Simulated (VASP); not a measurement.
# SrCrF4 (a cell with a defect) in VASP: single point with PBEsol+U

Aim: the single point of SrCrF4 (a cell with a defect) with PBEsol+U.

Everything below comes from runs of VASP 6.6.1. Logs are shortened: lines on timing, memory, paths and dates and some standing lists are left out, and cuts for length are marked.

## (1) The cell of the first run

The cell holds a defect, 48 atoms: a = 8.014 Å, b = 8.014 Å, c = 10.882 Å, α = 90.00°, β = 90.00°, γ = 90.00°.

## (2) Single point, PBEsol+U, collinear spin, ferromagnetic start

Input file INCAR:

```
PREC = Accurate ; ENCUT = 520
EDIFF = 1E-7 ; ISMEAR = -1
SIGMA = 0.01 ; LREAL = Auto
LASPH = T ; NELM = 150
ALGO = Normal ; ISIF = 2
LWAVE = F ; LCHARG = F
ISPIN = 2 ; MAGMOM = 0 0 0 0 0 0 0 0 4 4 4 4 4 5 4 4 0 0 0 0 0 0 0 0 0 0 0 0 0 0 0 0 0 0 0 0 0 0 0 0 0 0 0 0 0 0 0 0
LORBIT = 11 ; NUPDOWN = 33.0
LMAXMIX = 4 ; LDAU = T
LDAUTYPE = 2 ; LDAUL = -1 2 -1
LDAUU = 0 4.5 0 ; LDAUJ = 0 0 0
LDAUPRINT = 1 ; GGA = PS
NELECT = 401.0 ; NBANDS = 234
```

Input file KPOINTS:

```
Automatic mesh
0
Gamma
  1 1 1
```

Input file POSCAR:

```
SrCrF4
1.0
    5.6667690400      5.6667690400      0.0000000000
   -5.6667690400      5.6667690400      0.0000000000
    0.0000000000      0.0000000000     10.8816405400
Sr Cr F
8 8 32
Direct
   -0.0006040000     -0.0015610000      0.7481410000
   -0.0004820000      0.5008040000      0.2521190000
    0.5009960000     -0.0014150000      0.2521120000
    0.5008670000      0.5006780000      0.7481840000
   -0.0004780000     -0.0014230000      0.2520940000
   -0.0006120000      0.5007010000      0.7481600000
    0.5008640000     -0.0015330000      0.7481800000
    0.5009630000      0.5008370000      0.2521010000
    0.2502260000      0.2496350000      0.5001380000
    0.2501960000      0.7496440000      0.0001440000
    0.7502360000      0.2496330000      0.0001420000
    0.7502410000      0.7496340000      0.5001100000
    0.2501990000      0.2496350000      0.0001260000
    0.2502120000      0.7496670000      0.5001220000
    0.7501700000      0.2496510000      0.5001230000
    0.7501860000      0.7496230000      0.0001390000
    0.0705630000      0.2497010000      0.1255360000
    0.0512630000      0.7495840000      0.6334240000
    0.5692900000      0.2495280000      0.6256620000
    0.5703110000      0.7496950000      0.1242910000
    0.0704730000      0.2495870000      0.8747680000
    0.0517840000      0.7496900000      0.3667080000
    0.5694430000      0.2497530000      0.3744840000
    0.5701890000      0.7495880000      0.8760540000
    0.4298020000      0.2495750000      0.8747120000
    0.4490630000      0.7496890000      0.3668100000
    0.9310730000      0.2497480000      0.3745940000
    0.9300580000      0.7495850000      0.8759760000
    0.2502480000      0.4245740000      0.3714240000
    0.2500630000      0.9291830000      0.8746370000
    0.7501260000      0.4290880000      0.8747890000
    0.7503240000      0.9410840000      0.3734830000
    0.4298980000      0.2496870000      0.1255000000
    0.4483790000      0.7495840000      0.6336910000
    0.9308780000      0.2495320000      0.6257820000
    0.9301910000      0.7496840000      0.1242350000
    0.2501270000      0.4244700000      0.6289200000
    0.2502810000      0.9292980000      0.1255720000
    0.7502500000      0.4291270000      0.1254940000
    0.7500150000      0.9405420000      0.6268460000
    0.2501200000      0.0747120000      0.6288580000
    0.2502820000      0.5701140000      0.1256650000
    0.7502670000      0.0701840000      0.1255020000
    0.7500300000      0.5582520000      0.6267940000
    0.2502520000      0.0747810000      0.3713660000
    0.2500820000      0.5699640000      0.8747370000
    0.7501400000      0.0701620000      0.8747830000
    0.7503200000      0.5586570000      0.3734290000
```

Potentials or basis: VASP PAW PBE potentials, release 64 (Sr_sv, Cr_pv, F).

Run with:

```
$ cat potpaw_PBE.64/Sr_sv/POTCAR potpaw_PBE.64/Cr_pv/POTCAR potpaw_PBE.64/F/POTCAR > POTCAR
$ mpirun -np 1 vasp_gam > vasp.out
```

OUTCAR:

```text
PREC = Accurate
   ENCUT = 520
   EDIFF = 1E-7
   ISMEAR = -1
   LREAL = Auto
   LASPH = T
   NELM = 150
   ISIF = 2
   ISPIN = 2
   LORBIT = 11
   NUPDOWN = 33.0
   GGA = PS
   NELECT = 401.0

 ion  position               nearest neighbor table
   1  0.999  0.998  0.748-  18 2.39  40 2.44  41 2.47  35 2.47  47 2.49  28 2.49  30 2.50  21 2.50
                            12 3.90  14 3.91  15 3.91   9 3.92  16 3.93  10 3.94  11 3.94  13 3.95
   2  1.000  0.501  0.252-  22 2.39  48 2.44  29 2.47  27 2.47  39 2.49  36 2.49  42 2.50  17 2.50
                            12 3.91  14 3.91  15 3.91   9 3.92  16 3.94  10 3.94  11 3.94  13 3.95
   3  0.501  0.999  0.252-  26 2.39  32 2.44  45 2.47  23 2.48  43 2.49  20 2.49  38 2.50  33 2.50
                            12 3.91  14 3.91  15 3.91   9 3.92  16 3.94  10 3.94  11 3.94  13 3.95
   4  0.501  0.501  0.748-  34 2.39  44 2.44  37 2.47  19 2.48  31 2.49  24 2.49  46 2.50  25 2.50
                            12 3.91  14 3.91  15 3.91   9 3.92  16 3.94  10 3.94  11 3.94  13 3.95
   5  1.000  0.999  0.252-  22 2.39  32 2.44  45 2.47  27 2.48  43 2.49  36 2.49  38 2.50  17 2.50
                            12 3.91  14 3.91  15 3.91   9 3.92  16 3.94  10 3.94  11 3.94  13 3.95
   6  0.999  0.501  0.748-  18 2.39  44 2.44  37 2.47  35 2.48  31 2.49  28 2.49  46 2.50  21 2.50
                            12 3.91  14 3.91  15 3.91   9 3.92  16 3.94  10 3.94  11 3.94  13 3.95
   7  0.501  0.998  0.748-  34 2.39  40 2.44  41 2.47  19 2.48  47 2.49  24 2.49  30 2.50  25 2.50
                            12 3.91  14 3.91  15 3.92   9 3.92  16 3.94  10 3.94  11 3.94  13 3.95
   8  0.501  0.501  0.252-  26 2.39  48 2.44  29 2.47  23 2.47  39 2.49  20 2.49  42 2.50  33 2.50
                            12 3.91  14 3.91  15 3.91   9 3.92  16 3.93  10 3.94  11 3.94  13 3.95
   9  0.250  0.250  0.500-  37 1.98  41 1.98  45 1.98  29 1.98   4 3.92   5 3.92   3 3.92   7 3.92
[... 45 lines left out ...]
  47  0.750  0.070  0.875-  11 1.98   7 2.49   1 2.49
  48  0.750  0.559  0.373-  12 2.06   2 2.44   8 2.44

  LATTYP: Found a simple tetragonal cell.
 ALAT       =     8.0140216312
 C/A-ratio  =     1.3578252020

  Lattice vectors:

 A1 = (   5.6667690400,   5.6667690400,   0.0000000000)
 A2 = (  -5.6667690400,   5.6667690400,   0.0000000000)
 A3 = (   0.0000000000,   0.0000000000,  10.8816405400)

Analysis of symmetry for initial positions (statically):
=====================================================================
 Subroutine PRICEL returns:
 Original cell was already a primitive cell.

 Routine SETGRP: Setting up the symmetry group for a
 simple tetragonal supercell.

 Subroutine GETGRP returns: Found  1 space group operations
 (whereof  1 operations were pure point group operations)
 out of a pool of 16 trial point group operations.

The static configuration has the point symmetry C_1 .

Analysis of symmetry for dynamics (positions and initial velocities):
=====================================================================
 Subroutine PRICEL returns:
 Original cell was already a primitive cell.

 Routine SETGRP: Setting up the symmetry group for a
 simple tetragonal supercell.

 Subroutine GETGRP returns: Found  1 space group operations
 (whereof  1 operations were pure point group operations)
 out of a pool of 16 trial point group operations.

The dynamic configuration has the point symmetry C_1 .

Analysis of structural, dynamic, and magnetic symmetry:
=====================================================================
 Subroutine PRICEL returns:
 Original cell was already a primitive cell.

 Routine SETGRP: Setting up the symmetry group for a
 simple tetragonal supercell.

 Subroutine GETGRP returns: Found  1 space group operations
 (whereof  1 operations were pure point group operations)
 out of a pool of 16 trial point group operations.

The overall configuration has the point symmetry C_1 .

 Subroutine INISYM returns: Found  1 space group operations
[... 189 lines left out ...]
   LORBIT       =     11    0 simple, 1 ext, 2 COOP (PROOUT), +10 PAW based schemes
 LDA+U is selected, type is set to LDAUTYPE =  2
   angular momentum for each species LDAUL =    -1    2   -1
   U (eV)           for each species LDAUU =   0.0  4.5  0.0
   J (eV)           for each species LDAUJ =   0.0  0.0  0.0
   GGA     = PS    functional components
   LHFCALC =     F    Hartree Fock is set to
   AEXX    =    0.0000 exact exchange contribution
   IVDW    =     0    specifies the selected vdW correction
   LEPSILON=     F    determine dielectric tensor
   LRPA    =     F    only Hartree local field effects (RPA)
 spin polarized calculation
  energy-cutoff  :      520.00
  volume of cell :      698.87
 maximum number of plane-waves:      9397
 NGX is ok and might be reduce to    60
   NGX = 29   NGY = 29   NGZ = 41

atom =   9  type =  2  l = 2

 onsite density matrix

spin component  1
[... 248 lines left out ...]
  o =  0.0161  v =  0.0000  0.0000  0.0000  0.0000  0.0000  0.0004 -0.7071  0.0006  0.7071  0.0088      0.0000  0.0000  0.0000  0.0000  0.0000  0.0000  0.0000  0.0000  0.0000  0.0000
  o =  0.0168  v =  0.0000  0.0000  0.0000  0.0000  0.0000 -0.0000  0.0064 -0.0000 -0.0060  1.0000      0.0000  0.0000  0.0000  0.0000  0.0000  0.0000  0.0000  0.0000  0.0000  0.0000
  o =  0.0271  v =  0.0000  0.0000  0.0000  0.0000  0.0000 -0.0559  0.0009  0.9984  0.0001 -0.0000      0.0000  0.0000  0.0000  0.0000  0.0000  0.0000  0.0000  0.0000  0.0000  0.0000
  o =  0.0350  v =  0.0000  0.0000  0.0000  0.0000  0.0000 -0.9984 -0.0003 -0.0559  0.0003 -0.0000      0.0000  0.0000  0.0000  0.0000  0.0000  0.0000  0.0000  0.0000  0.0000  0.0000
  o =  0.1294  v =  0.0000  0.0000  0.0000  0.0000  0.0000 -0.0000 -0.7071  0.0007 -0.7071  0.0003      0.0000  0.0000  0.0000  0.0000  0.0000  0.0000  0.0000  0.0000  0.0000  0.0000
  o =  0.1897  v = -0.0005  0.7071 -0.0009  0.7071 -0.0003  0.0000  0.0000  0.0000  0.0000  0.0000      0.0000  0.0000  0.0000  0.0000  0.0000  0.0000  0.0000  0.0000  0.0000  0.0000
  o =  0.9025  v =  0.8739  0.0010  0.4861  0.0002  0.0000  0.0000  0.0000  0.0000  0.0000  0.0000      0.0000  0.0000  0.0000  0.0000  0.0000  0.0000  0.0000  0.0000  0.0000  0.0000
  o =  0.9424  v = -0.0000 -0.0011 -0.0000  0.0015  1.0000  0.0000  0.0000  0.0000  0.0000  0.0000      0.0000  0.0000  0.0000  0.0000  0.0000  0.0000  0.0000  0.0000  0.0000  0.0000
  o =  0.9458  v =  0.0003 -0.7071  0.0007  0.7071 -0.0018  0.0000  0.0000  0.0000  0.0000  0.0000      0.0000  0.0000  0.0000  0.0000  0.0000  0.0000  0.0000  0.0000  0.0000  0.0000
  o =  0.9575  v = -0.4861  0.0007  0.8739  0.0000 -0.0000  0.0000  0.0000  0.0000  0.0000  0.0000      0.0000  0.0000  0.0000  0.0000  0.0000  0.0000  0.0000  0.0000  0.0000  0.0000

 number of electron     400.9999890 magnetization      33.0000013

 Free energy of the ion-electron system (eV)
  ---------------------------------------------------
  ext. energy  EPLUGINS =         0.00000000
  ---------------------------------------------------
  free energy    TOTEN  =      -288.83633283 eV

  energy without entropy =     -288.83632741  energy(sigma->0) =     -288.83633012

 E-fermi :  -0.9281     XC(G=0):  -9.7654

 val. band max:        4.7333669189   @ k =   0.0000   0.0000   0.0000
 cond. band min:       4.8828400050   @ k =   0.0000   0.0000   0.0000
 fundamental gap:      0.1494730861
 Fermi energy:         4.8400742349

 spin component 1

 k-point     1 :       0.0000    0.0000    0.0000
  band No.  band energies     occupation
      1     -41.5457      1.00000
      2     -41.5398      1.00000
      3     -41.3369      1.00000
      4     -41.3340      1.00000
      5     -41.2849      1.00000
      6     -41.2811      1.00000
[... 204 lines left out ...]
    211       1.0970      1.00000
    212       1.1852      1.00000
 Fermi energy:        -0.9281412806

 spin component 2

 k-point     1 :       0.0000    0.0000    0.0000
  band No.  band energies     occupation
      1     -37.9790      1.00000
      2     -37.9731      1.00000
      3     -37.8165      1.00000
      4     -37.8070      1.00000
      5     -37.7642      1.00000
      6     -37.7538      1.00000
[... 204 lines left out ...]
    211       7.7191      0.00000
    212       7.7285      0.00000
 [bands above 212 left out]

------------------------ aborting loop because EDIFF is reached ----------------------------------------

  FORCE on cell =-STRESS in cart. coord.  units (eV):
  Direction    XX          YY          ZZ          XY          YZ          ZX
  --------------------------------------------------------------------------------------
  -------------------------------------------------------------------------------------
  Total       10.7303210     10.7397881     13.5610982      1.7770025      0.0525218      0.0307251
  in kB       24.5995918     24.6212953     31.0892358      4.0738329      0.1204078      0.0704382
  external PRESSURE =      26.7700410 kB  Pullay stress =       0.0000000 kB

 VOLUME and BASIS-vectors are now :
 -----------------------------------------------------------------------------
  energy-cutoff  :      520.00
  volume of cell :      698.87
      direct lattice vectors                 reciprocal lattice vectors
     5.666769040  5.666769040  0.000000000     0.088233700  0.088233700  0.000000000
    -5.666769040  5.666769040  0.000000000    -0.088233700  0.088233700  0.000000000
     0.000000000  0.000000000 10.881640540     0.000000000  0.000000000  0.091897908

 POSITION                                       TOTAL-FORCE (eV/Angst)
 -----------------------------------------------------------------------------------
      0.00542     11.32127      8.14100         0.095614      0.124123      0.049079
      2.82610      8.50198      2.74347         0.122409      0.100200     -0.050897
     -2.81972      8.49778      2.74339        -0.124527     -0.097655     -0.050419
      0.00107      5.67552      8.14147        -0.101838     -0.122986      0.048168
      0.00536     11.32277      2.74320         0.099006      0.123905     -0.048954
      2.82594      8.50066      8.14121         0.122191      0.097900      0.048344
[... 40 lines left out ...]
      3.85328      4.64846      9.51907         0.080319     -0.078427     -0.074401
      1.08611      7.41767      4.06352        -0.268261      0.264524      0.393630
 -----------------------------------------------------------------------------------
    total drift:                                0.042593     -0.011617      0.035995

  FREE ENERGIE OF THE ION-ELECTRON SYSTEM (eV)
  ---------------------------------------------------
  free  energy   TOTEN  =      -288.8363328280 eV

  energy  without entropy=     -288.8363274095  energy(sigma->0) =     -288.83633012

 total charge

# of ion       s       p       d       tot
------------------------------------------
    1        1.999   5.785   0.203   7.987
    2        1.999   5.785   0.203   7.987
    3        1.999   5.785   0.203   7.987
    4        1.999   5.785   0.203   7.987
    5        1.999   5.785   0.203   7.987
    6        1.999   5.785   0.203   7.987
[... 40 lines left out ...]
   47        1.731   4.373   0.000   6.104
   48        1.732   4.369   0.000   6.101
--------------------------------------------------
tot         72.997 235.470  34.891 343.358

 magnetization (x)

# of ion       s       p       d       tot
------------------------------------------
    1        0.001   0.000   0.003   0.004
    2        0.001   0.000   0.003   0.004
    3        0.001   0.000   0.003   0.004
    4        0.001   0.000   0.003   0.004
    5        0.001   0.000   0.003   0.004
    6        0.001   0.000   0.003   0.004
[... 40 lines left out ...]
   47        0.000  -0.001   0.000  -0.000
   48        0.001  -0.003   0.000  -0.002
--------------------------------------------------
tot          0.518   0.137  30.252  30.908
```

It took 23 min on 1 thread of Intel Xeon Platinum 8259CL at 2.50GHz (Skylake/Cascade Lake), shared host; peak memory 0.94 GiB.

What came out:

```
Free energy                                           : -288.8363 eV
Largest force                                         : 0.559 eV/Å
Net moment                                            : 33.00 μB per cell
Site moments                                          : Sr +0.00; Cr +3.78, +3.81, +4.36, +3.79 (each value once); F -0.00, +0.01, +0.00 (each value once) μB
Valence electrons inside the program's atomic spheres : Sr 7.99; Cr 10.52, 10.39, 10.67, 10.50, 10.54 (each value once); F 6.10, 6.11 (each value once)
```

Forces on the atoms (eV/Å):
```
Sr   0.096  0.124  0.049
Sr   0.122  0.100 -0.051
Sr  -0.125 -0.098 -0.050
Sr  -0.102 -0.123  0.048
Sr   0.099  0.124 -0.049
Sr   0.122  0.098  0.048
Sr  -0.125 -0.100  0.048
Sr  -0.097 -0.124 -0.050
Cr   0.002 -0.003  0.001
Cr   0.002 -0.004  0.002
Cr   0.002 -0.002  0.002
Cr   0.003 -0.002  0.002
Cr   0.000  0.000  0.005
Cr   0.000 -0.001  0.002
Cr   0.002  0.001  0.005
Cr   0.002  0.002  0.005
F   -0.092 -0.092  0.061
F   -0.218 -0.220  0.032
F   -0.031 -0.030  0.040
F   -0.074 -0.073  0.074
F   -0.092 -0.091 -0.060
F   -0.241 -0.238 -0.059
F   -0.029 -0.030 -0.041
F   -0.076 -0.075 -0.074
F    0.093  0.094 -0.062
F    0.218  0.219 -0.034
F    0.031  0.031 -0.042
F    0.074  0.075 -0.074
F   -0.051  0.052 -0.142
F   -0.075  0.076 -0.052
F   -0.078  0.078 -0.073
F    0.272 -0.276  0.403
F    0.092  0.093  0.060
F    0.238  0.239  0.059
F    0.029  0.029  0.040
F    0.075  0.076  0.073
F   -0.052  0.050  0.137
F   -0.077  0.077  0.052
F   -0.081  0.078  0.073
F    0.268 -0.264 -0.397
F    0.049 -0.050  0.136
F    0.077 -0.078  0.053
F    0.080 -0.080  0.074
F   -0.271  0.274 -0.402
F    0.048 -0.048 -0.140
F    0.078 -0.077 -0.054
F    0.080 -0.078 -0.074
F   -0.268  0.265  0.394
```

Eigenvalues of the final occupation matrices:
```tsv
site	spin	trace	eigenvalues
site 9 d	1	3.93	0.18 0.91 0.94 0.95 0.96
site 9 d	2	0.22	0.02 0.02 0.03 0.03 0.13
site 10 d	1	3.93	0.17 0.91 0.94 0.95 0.96
site 10 d	2	0.22	0.02 0.02 0.03 0.03 0.13
site 11 d	1	3.93	0.18 0.91 0.94 0.95 0.96
site 11 d	2	0.22	0.02 0.02 0.03 0.03 0.13
site 12 d	1	3.91	0.14 0.93 0.94 0.95 0.95
site 12 d	2	0.17	0.01 0.01 0.02 0.03 0.10
site 13 d	1	3.93	0.18 0.91 0.94 0.95 0.96
site 13 d	2	0.22	0.02 0.02 0.03 0.03 0.13
site 14 d	1	4.40	0.70 0.90 0.91 0.92 0.96
site 14 d	2	0.08	0.01 0.01 0.01 0.01 0.04
```

Caveat: the k points lie up to 0.78 Å⁻¹ apart; the cell carries a net charge on a neutralising background, which shifts energy and pressure; the cell is charged against a uniform background, so pressure and absolute levels hang on convention; the PAW data sets were made with another functional, which shifts forces and pressure a little; the total moment is fixed, so each spin has its own Fermi level and the state may be an excited one; the run started ferromagnetic, and an antiferromagnetic order may lie lower in energy.
